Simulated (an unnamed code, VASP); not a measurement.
# YNi5: VASP beside the unnamed code

One calculation is typed for both programs; each brings its own data sets. How far apart do they land? The cell is taken from a series of runs on this material, whose earlier steps may have relaxed, scaled, displaced or heated it; both programs get it as it stands.

Program: the unnamed code. Level of theory: plane waves, with VASP 6.6.1 beside it; PBE. Results are calculated unless marked as measured.

### 1. The starting structure

Symmetry: P6/mmm, No. 191, hexagonal system. The conventional cell has a = 4.880 Å, b = 4.880 Å, c = 3.980 Å, α = 90.00°, β = 90.00°, γ = 120.00°. Nearest to Y lie 18 Ni at 2.82 to 3.15 Å. Ni has 8 Ni at 2.44 Å and 4 Y at 3.15 Å nearest. Ni has 9 Ni at 2.44 to 2.82 Å and 3 Y at 2.82 Å nearest. Farther neighbours are not listed.

### 2. The unnamed code: relaxation of cell and atoms, PBE

The unnamed code runs on its default PAW (the set named soft_2) files.

The relaxed volume is the usual yardstick between codes: in a stiff, nearly cubic crystal its relative difference is about their pressure difference at one cell divided by the bulk modulus.

Input file input.yaml:

```yaml
crystal:
  lattice:
    - [4.88, 0.0, 0.0]
    - [-2.44, 4.2262039705, 0.0]
    - [0.0, 0.0, 3.98]
  atoms:
    - { symbol: "Y", position: [0.0, 0.0, 0.0] }
    - { symbol: Ni, position: [0.5, 0.0, 0.5], spin: 2.0 }
    - { symbol: Ni, position: [0.5, 0.5, 0.5], spin: 2.0 }
    - { symbol: Ni, position: [0.0, 0.5, 0.5], spin: 2.0 }
    - { symbol: Ni, position: [0.3333333333, 0.6666666667, 0.0], spin: 2.0 }
    - { symbol: Ni, position: [0.6666666667, 0.3333333333, 0.0], spin: 2.0 }
kpoints:
  mp_grid: { grid: [6, 6, 8] }
hamiltonian:
  xc: pbe
scf:
  occupations: { method: methfessel_paxton, width: 0.25 }
output:
  forces: true
  stress: true
  eigenvalues: true
  populations: true
magnetization:
  spin_polarized: true
relax:
  adjacent_minimum: "off"
  f_tol: 0.005
  max_steps: 60
  cell: { stress_tol: 0.03 }
```

Launch:

```console
> dft run input.yaml --threads 4 --pin off --max-ram 16384MiB --backend cpu --events-out ev --progress --plain --runs-dir out
```

Numbers of over 12 decimals in the logs are rounded to 6 here.

Output:

```text
Engine: dft, aarch64-unknown-linux-gnu
Pseudopotentials: kind: paw
Pseudopotential: Y, paw, valence charge 11, recommended cutoff 420 eV (normal), Y.paw
Pseudopotential: Ni, paw, valence charge 18, recommended cutoff 420 eV (normal), Ni.paw
Functional definition: PBE
  parameter kappa = 0.804
  parameter beta = 0.066725
  exchange = pbe_x(kappa = kappa, mu = beta*pi^2/3)
  correlation = pbe_c(beta = beta)
Crystal: 6 atoms, lattice volume = 82.083 Å³
Basis set: ecut = 420 eV, 1639 PW (Γ), exchange–correlation on 72×72×54 points (8 copies of the dense FFT grid, shifted against one another)
Bands: 67, of which v1, the nominal top of the filled ones, is band 51 counted from 1 (50 counted from 0)
Symmetry: 24 space group operations
Space group: P6/mmm (ITA 191), of the structure as read, at distance tolerance 4.3e-5 Å
Magnetic group: BNS 191.233 (UNI 1463), of the structure as read, at distance tolerance 4.3e-5 Å
k-points: 35 of 288
Non-local potential: Y, projectors of the file, l = 0: 3, l = 1: 2, l = 2: 2, l = 3: 1
Non-local potential: Ni, projectors of the file, l = 0: 3, l = 1: 2, l = 2: 3, l = 3: 1
PAW form: soft (Blöchl's): semilocal exchange-correlation on the pseudo side does not see the compensation charge
PAW one-centre angular grid: Y, 590 points (default); XC on 64 Gauss nodes
PAW one-centre angular grid: Ni, 590 points (default); XC on 64 Gauss nodes
Initial density: superposition of atomic densities (chi_scale 0.1, normalization cell, long waves kept (reshape's long-wave potential 0.00 eV rms))
Starting moments: Σ|m| = 10 μB on 5 of 6 sites
Initial wavefunctions: pseudopotential atomic-orbital guess
Functional: x = pbe(κ = 0.804, μ = 0.219515), c = pbe(β = 0.066725)
SCF iter   1: F=—  HF=-33046.610107 eV  |F-HF|=—  |Δ(HF+E_count)|=         —  Δρ=1.21e-1 (↑1.21e-1 ↓4.97e-2)  dr2=1.54e1  dr2_m=1.59e0  M=6.691 μB ∫|m|=7.599 μB  β_m=0.30  ethr=3.10e-3  ⟨swp⟩=5.3  Hψ=14664  notcnv=0
Mixer restart at iter 1: flushing history
preconditioner: auto → Kerker (q_TF=auto, 2.824 Å⁻¹)  [metal: Δε(μ)=0.004 eV  Ē_g=10.102 eV  σ=0.250 eV  W_gap=0.01  n_scr=26 (ndim 8)  ℏωp=31.5 eV  f_vac=0.000  D(μ)=10.61/eV (n_scr^D=150)]
spin=Collinear: Kerker preconditioning applied to the charge; magnetization (m = ρ↑ − ρ↓) channel mixes plain (no charge-response kernel on spin).
SCF iter   2: F=—  HF=-33041.777951 eV  |F-HF|=—  |Δ(HF+E_count)|=    4.83e0  Δρ=6.82e-2 (↑5.42e-2 ↓6.82e-2)  dr2=3.43e-1  dr2_m=2.68e0  M=5.352 μB ∫|m|=6.540 μB  β_m=0.33  ethr=3.10e-3  ⟨swp⟩=2.3  Hψ=8805  notcnv=0  defer=457
SCF iter   3: F=—  HF=-33043.839628 eV  |F-HF|=—  |Δ(HF+E_count)|=    2.06e0  Δρ=6.87e-2 (↑4.90e-2 ↓6.87e-2)  dr2=3.83e-1  dr2_m=2.53e0  M=4.584 μB ∫|m|=5.913 μB  β_m=0.21  ethr=3.40e-4  ⟨swp⟩=2.0  Hψ=8177  notcnv=0  defer=487
SCF iter   4: F=—  HF=-33045.763681 eV  |F-HF|=—  |Δ(HF+E_count)|=    1.92e0  Δρ=6.31e-2 (↑4.23e-2 ↓6.31e-2)  dr2=4.49e-1  dr2_m=2.05e0  M=3.913 μB ∫|m|=5.306 μB  β_m=0.17  ethr=3.40e-4  ⟨swp⟩=2.3  Hψ=6989  notcnv=0  defer=487
SCF iter   5: F=—  HF=-33047.304078 eV  |F-HF|=—  |Δ(HF+E_count)|=    1.54e0  Δρ=4.35e-2 (↑4.35e-2 ↓3.24e-2)  dr2=2.37e-1  dr2_m=1.04e0  M=3.566 μB ∫|m|=4.867 μB  β_m=0.63  ethr=3.40e-4  ⟨swp⟩=2.0  Hψ=7311  notcnv=0  defer=437
SCF iter   6: F=—  HF=-33049.424174 eV  |F-HF|=—  |Δ(HF+E_count)|=         —  Δρ=2.97e-2 (↑2.97e-2 ↓8.84e-3)  dr2=5.25e-1  dr2_m=1.71e-1  M=1.516 μB ∫|m|=2.257 μB  β_m=0.87  ethr=2.35e-4  ⟨swp⟩=2.0  Hψ=8824  notcnv=0  defer=524
Mixer restart at iter 6: flushing history
SCF iter   7: F=—  HF=-33049.571272 eV  |F-HF|=—  |Δ(HF+E_count)|=   1.47e-1  Δρ=3.33e-2 (↑1.79e-2 ↓3.33e-2)  dr2=1.20e0  dr2_m=6.73e-2  M=1.363 μB ∫|m|=1.906 μB  β_m=0.71  ethr=2.35e-4  ⟨swp⟩=2.0  Hψ=9086  notcnv=0  defer=544
SCF iter   8: F=—  HF=-33049.385592 eV  |F-HF|=—  |Δ(HF+E_count)|=   1.86e-1  Δρ=1.74e-2 (↑1.74e-2 ↓1.13e-2)  dr2=3.22e-1  dr2_m=4.03e-2  M=1.365 μB ∫|m|=1.891 μB  β_m=0.66  ethr=2.35e-4  ⟨swp⟩=2.0  Hψ=9135  notcnv=0  defer=536
[...]
SCF iter  11: F=—  HF=-33049.326411 eV  |F-HF|=—  |Δ(HF+E_count)|=   1.36e-2  Δρ=9.65e-4 (↑8.41e-4 ↓9.65e-4)  dr2=1.38e-3  dr2_m=1.40e-4  M=1.075 μB ∫|m|=1.377 μB  β_m=0.80  ethr=2.22e-5  ⟨swp⟩=2.0  Hψ=7178  notcnv=0  defer=526
SCF iter  12: F=—  HF=-33049.327422 eV  |F-HF|=—  |Δ(HF+E_count)|=   1.01e-3  Δρ=9.11e-4 (↑9.11e-4 ↓5.74e-4)  dr2=5.88e-4  dr2_m=2.20e-4  M=1.069 μB ∫|m|=1.372 μB  β_m=0.90  ethr=1.36e-6  ⟨swp⟩=1.0  Hψ=4943  notcnv=0  defer=526
[...]
SCF iter   3: F=—  HF=-33049.224155 eV  |F-HF|=—  |Δ(HF+E_count)|=   1.04e-8  S|Δr|=    0.00e0  Δρ=1.44e-5 (↑1.19e-5 ↓1.44e-5)  dr2=3.66e-7  dr2_m=2.08e-8  M=1.593 μB ∫|m|=2.048 μB  β_m=0.29  ethr=1.38e-10  ⟨swp⟩=2.0  Hψ=5956  notcnv=0
SCF iter   4: F=—  HF=-33049.224155 eV  |F-HF|=—  |Δ(HF+E_count)|=   1.94e-8  S|Δr|=    0.00e0  Δρ=4.37e-6 (↑4.37e-6 ↓3.02e-6)  dr2=4.15e-9  dr2_m=9.55e-9  M=1.593 μB ∫|m|=2.048 μB  β_m=0.36  ethr=1.38e-10  ⟨swp⟩=1.1  Hψ=4720  notcnv=0
SCF iter   5: F=—  HF=-33049.224155 eV  |F-HF|=—  |Δ(HF+E_count)|=   1.54e-9  S|Δr|=    0.00e0  Δρ=5.04e-6 (↑1.42e-6 ↓5.04e-6)  dr2=1.17e-8  dr2_m=5.86e-9  M=1.593 μB ∫|m|=2.048 μB  β_m=0.36  ethr=4.10e-12  ⟨swp⟩=2.0  Hψ=6534  notcnv=0
SCF iter   6: F=—  HF=-33049.224155 eV  |F-HF|=—  |Δ(HF+E_count)|=  1.46e-11  S|Δr|=    0.00e0  Δρ=2.70e-6 (↑2.70e-6 ↓2.35e-6)  dr2=8.63e-9  dr2_m=3.90e-10  M=1.593 μB ∫|m|=2.048 μB  β_m=0.68  ethr=4.10e-12  ⟨swp⟩=2.0  Hψ=8089  notcnv=0
SCF iter   7: F=—  HF=-33049.224155 eV  |F-HF|=—  |Δ(HF+E_count)|=   2.37e-9  S|Δr|=    0.00e0  Δρ=5.85e-7 (↑5.85e-7 ↓4.61e-7)  dr2=1.90e-10  dr2_m=5.26e-11  M=1.593 μB ∫|m|=2.048 μB  β_m=0.83  ethr=4.10e-12  ⟨swp⟩=2.0  Hψ=7394  notcnv=0
SCF iter   8: F=—  HF=-33049.224155 eV  |F-HF|=—  |Δ(HF+E_count)|=  6.18e-10  S|Δr|=    0.00e0  Δρ=8.60e-7 (↑4.52e-7 ↓8.60e-7)  dr2=1.15e-9  dr2_m=4.07e-11  M=1.593 μB ∫|m|=2.048 μB  β_m=0.83  ethr=1.00e-12  ⟨swp⟩=2.0  Hψ=6203  notcnv=0
SCF iter   9: F=—  HF=-33049.224155 eV  |F-HF|=—  |Δ(HF+E_count)|=  2.18e-11  S|Δr|=    0.00e0  Δρ=1.52e-7 (↑6.48e-8 ↓1.52e-7)  dr2=3.27e-11  dr2_m=1.99e-12  M=1.593 μB ∫|m|=2.048 μB  β_m=0.82  ethr=1.00e-12  ⟨swp⟩=1.0  Hψ=4690  notcnv=0
SCF iter  10: F=-33049.224155 eV  HF=-33049.224155 eV  |F-HF|=7.28e-12  |Δ(HF+E_count)|=  7.28e-12  S|Δr|=    0.00e0  Δρ=6.02e-8 (↑5.02e-8 ↓6.02e-8)  dr2=7.59e-12  dr2_m=2.93e-14  M=1.593 μB ∫|m|=2.048 μB  ethr=1.00e-12  ⟨swp⟩=4.6  Hψ=16031  notcnv=0
SCF 4 converged in 10 iterations: F = -33049.224155 eV  dr2 = 7.59e-12
relax step   4: F+E_penalty+E_count = -33049.22415455 eV  Δ(F+E_penalty+E_count) = +6.668e-5 eV  max|allowed force component| = 1.773e-17 eV/Å  Δτ_max = 0.0000 Å  P = -0.001 GPa  Ω = 81.898 Å³  stress off target by 7.14e-3 GPa  SCF on the basis re-selected at this cell (its energy is not comparable with the rows above)  (10 SCF iters)
basis re-selected at this cell: Δ(F+E_penalty+E_count) = +6.668e-5 eV, ΔP = +0.004 GPa vs the last step (what re-selecting the basis moved, of the pressure what is left beyond the Pulay correction that the steps carried, after the strain that the cell walked since its last selection, with what the two solves' SCF thresholds leave and, on support functions, any second-order correction that the steps lacked; it is no m [...]
SCF converged after 10 iterations
Stability not checked: this state was not tested for a lower state beside it, because cold or Methfessel-Paxton smearing, or corrected tetrahedra, fill the levels in a way that the test cannot read (fill_not_monotonic; see scf.lower_state_search)
Magnetization: 1.5927 μB (51.2963 up, 49.7037 down)
Absolute magnetization: 2.0494 μB (∫|ρ↑−ρ↓|, with the PAW one-centre terms)
Spin contamination: 0.0304 ħ² per cell (⟨S²⟩ above its minimum at these occupations)
Per-site moments (μB) at R_I (Å): [(-0.042023, 1.163671), (0.404457, 1.002974), (0.404457, 1.002974), (0.404457, 1.002974), (0.297942, 1.002974), (0.297942, 1.002974)]
Free energy (F): -33049.224155 eV
Harris-Foulkes:  -33049.224155 eV  (|F-HF|=7.28e-12)
Internal energy: -33049.251068 eV  (E = F + TS)
E sigma→0 (E₀):  -33049.230883 eV
Entropy (-TS):   0.026913 eV (4.486 meV/atom)
Fermi energy:    15.680205 eV
--- Per-component energies (eV) ---
  E_band       = -1671.267541
  E_kinetic    = 1722.187109
  E_local      = -21187.432773  (includes V_loc(G=0)·N_el)
  E_nonlocal   = 3227.954757
  E_hartree    = 8999.191750
  E_xc         = -598.820285
  E_vxc        = -747.715594  (∫ρ·V_xc dr)
  E_paw        = -10976.411666  (= ΣΔE_a)
  E_vpaw       = -2684.647363  (= ΣTr[D̂ρ^β])
  E_aug_tail   = 0.002856  (compensation charges beyond the density's cutoff)
  E_ewald      = -14235.922816
  E_smearing   = 0.026913  (= −TS)
  E_closure    = -0.000000  (closes the sum)
  Σ components = -33049.224155   (vs F -33049.224155, Δ=0.00e0)
--- Forces (eV/Å), atoms counted from 1 ---
  atom   1  Y     -0.00000000    -0.00000000     0.00000000
  atom   2  Ni    -0.00000000     0.00000000     0.00000000
  atom   3  Ni     0.00000000     0.00000000     0.00000000
  atom   4  Ni     0.00000000     0.00000000     0.00000000
  atom   5  Ni    -0.00000000     0.00000000     0.00000000
  atom   6  Ni     0.00000000    -0.00000000     0.00000000
  max |Σ_I F_I| component: 4.63e-18 eV/Å
--- Stress (GPa, compression-positive) ---
       -0.004344      -0.000000      -0.000000
        0.000000      -0.004344      -0.000000
       -0.000000       0.000000       0.007144
  P = ⅓ Tr σ = -0.0005 GPa (-0.005 kbar)
--- Band table (eV; the first three rows and the last of 70) ---
  k-point 0 ↑: bands = [... 47 lower, 15.5210, 15.5501, 15.5501, 16.8528, 17.0071, 17.0071, 17.0709, 17.7700, ... 12 higher]
  k-point 1 ↑: bands = [... 47 lower, 15.3820, 15.3820, 15.5210, 16.1562, 16.8361, 16.9166, 16.9166, 17.8926, ... 12 higher]
  k-point 2 ↑: bands = [... 47 lower, 14.9711, 15.0102, 15.0102, 15.5211, 16.6464, 16.6464, 16.7756, 17.3030, ... 12 higher]
  k-point 34 ↓: bands = [... 47 lower, 15.1908, 15.2948, 15.7255, 15.7255, 16.3476, 16.3476, 16.5733, 17.3485, ... 12 higher]
--- Relaxed structure (3 steps of the walk, 3 accepted, 1 SCFs on fresh bases) ---
  F+E_penalty+E_count = -33049.22415455 eV   max|allowed force component| = 1.773e-17 eV/Å   (the final SCF, on the basis selected at the relaxed cell)
  cell:  # Å, volume = 81.8976 Å³
    - [4.886150, 0, 3.168281972954312e-19]
    - [-2.443075, 4.231530, -1.5841409864771466e-19]
    - [2.5839676746537953e-19, 0, 3.961019]
  atoms:
    - { symbol: Y, position: [0, 0, 0] }
    - { symbol: Ni, position: [0.5, 0, 0.5] }
    - { symbol: Ni, position: [0.5, 0.5, 0.5] }
    - { symbol: Ni, position: [0, 0.5, 0.5] }
    - { symbol: Ni, position: [0.333333, 0.666667, 0] }
    - { symbol: Ni, position: [0.666667, 0.333333, 0] }
--- Löwdin populations: 6 sites ---
  site symbol       q [e]    m [muB]
     0      Y     11.0206    -0.1118
     1     Ni     17.7891     0.3964
     2     Ni     17.7891     0.3964
     3     Ni     17.7891     0.3964
     4     Ni     17.7879     0.2975
     5     Ni     17.7879     0.2975
  spilling = 0.010261 (of n_electrons = 101.000000)
```

It took 43 s on 4 threads of Arm Neoverse V1, shared host; peak memory 0.66 GiB.

[end of part 1 of 2]

[Lines on the potential files, build, host, timing and source positions are cut from VASP's logs without a mark.]

[Logs are printed without paths, hosts, clocks, repeated set-up lines and the standing remarks that a program may print on its own settings, such as how far it seeks lower states.]

[Hosts, paths, dates, database ids (printed as entryN), source tags and the programs' standing remarks are cut or masked in the printed files.]

[VASP runs that did not converge can be left out without a line of their own.]
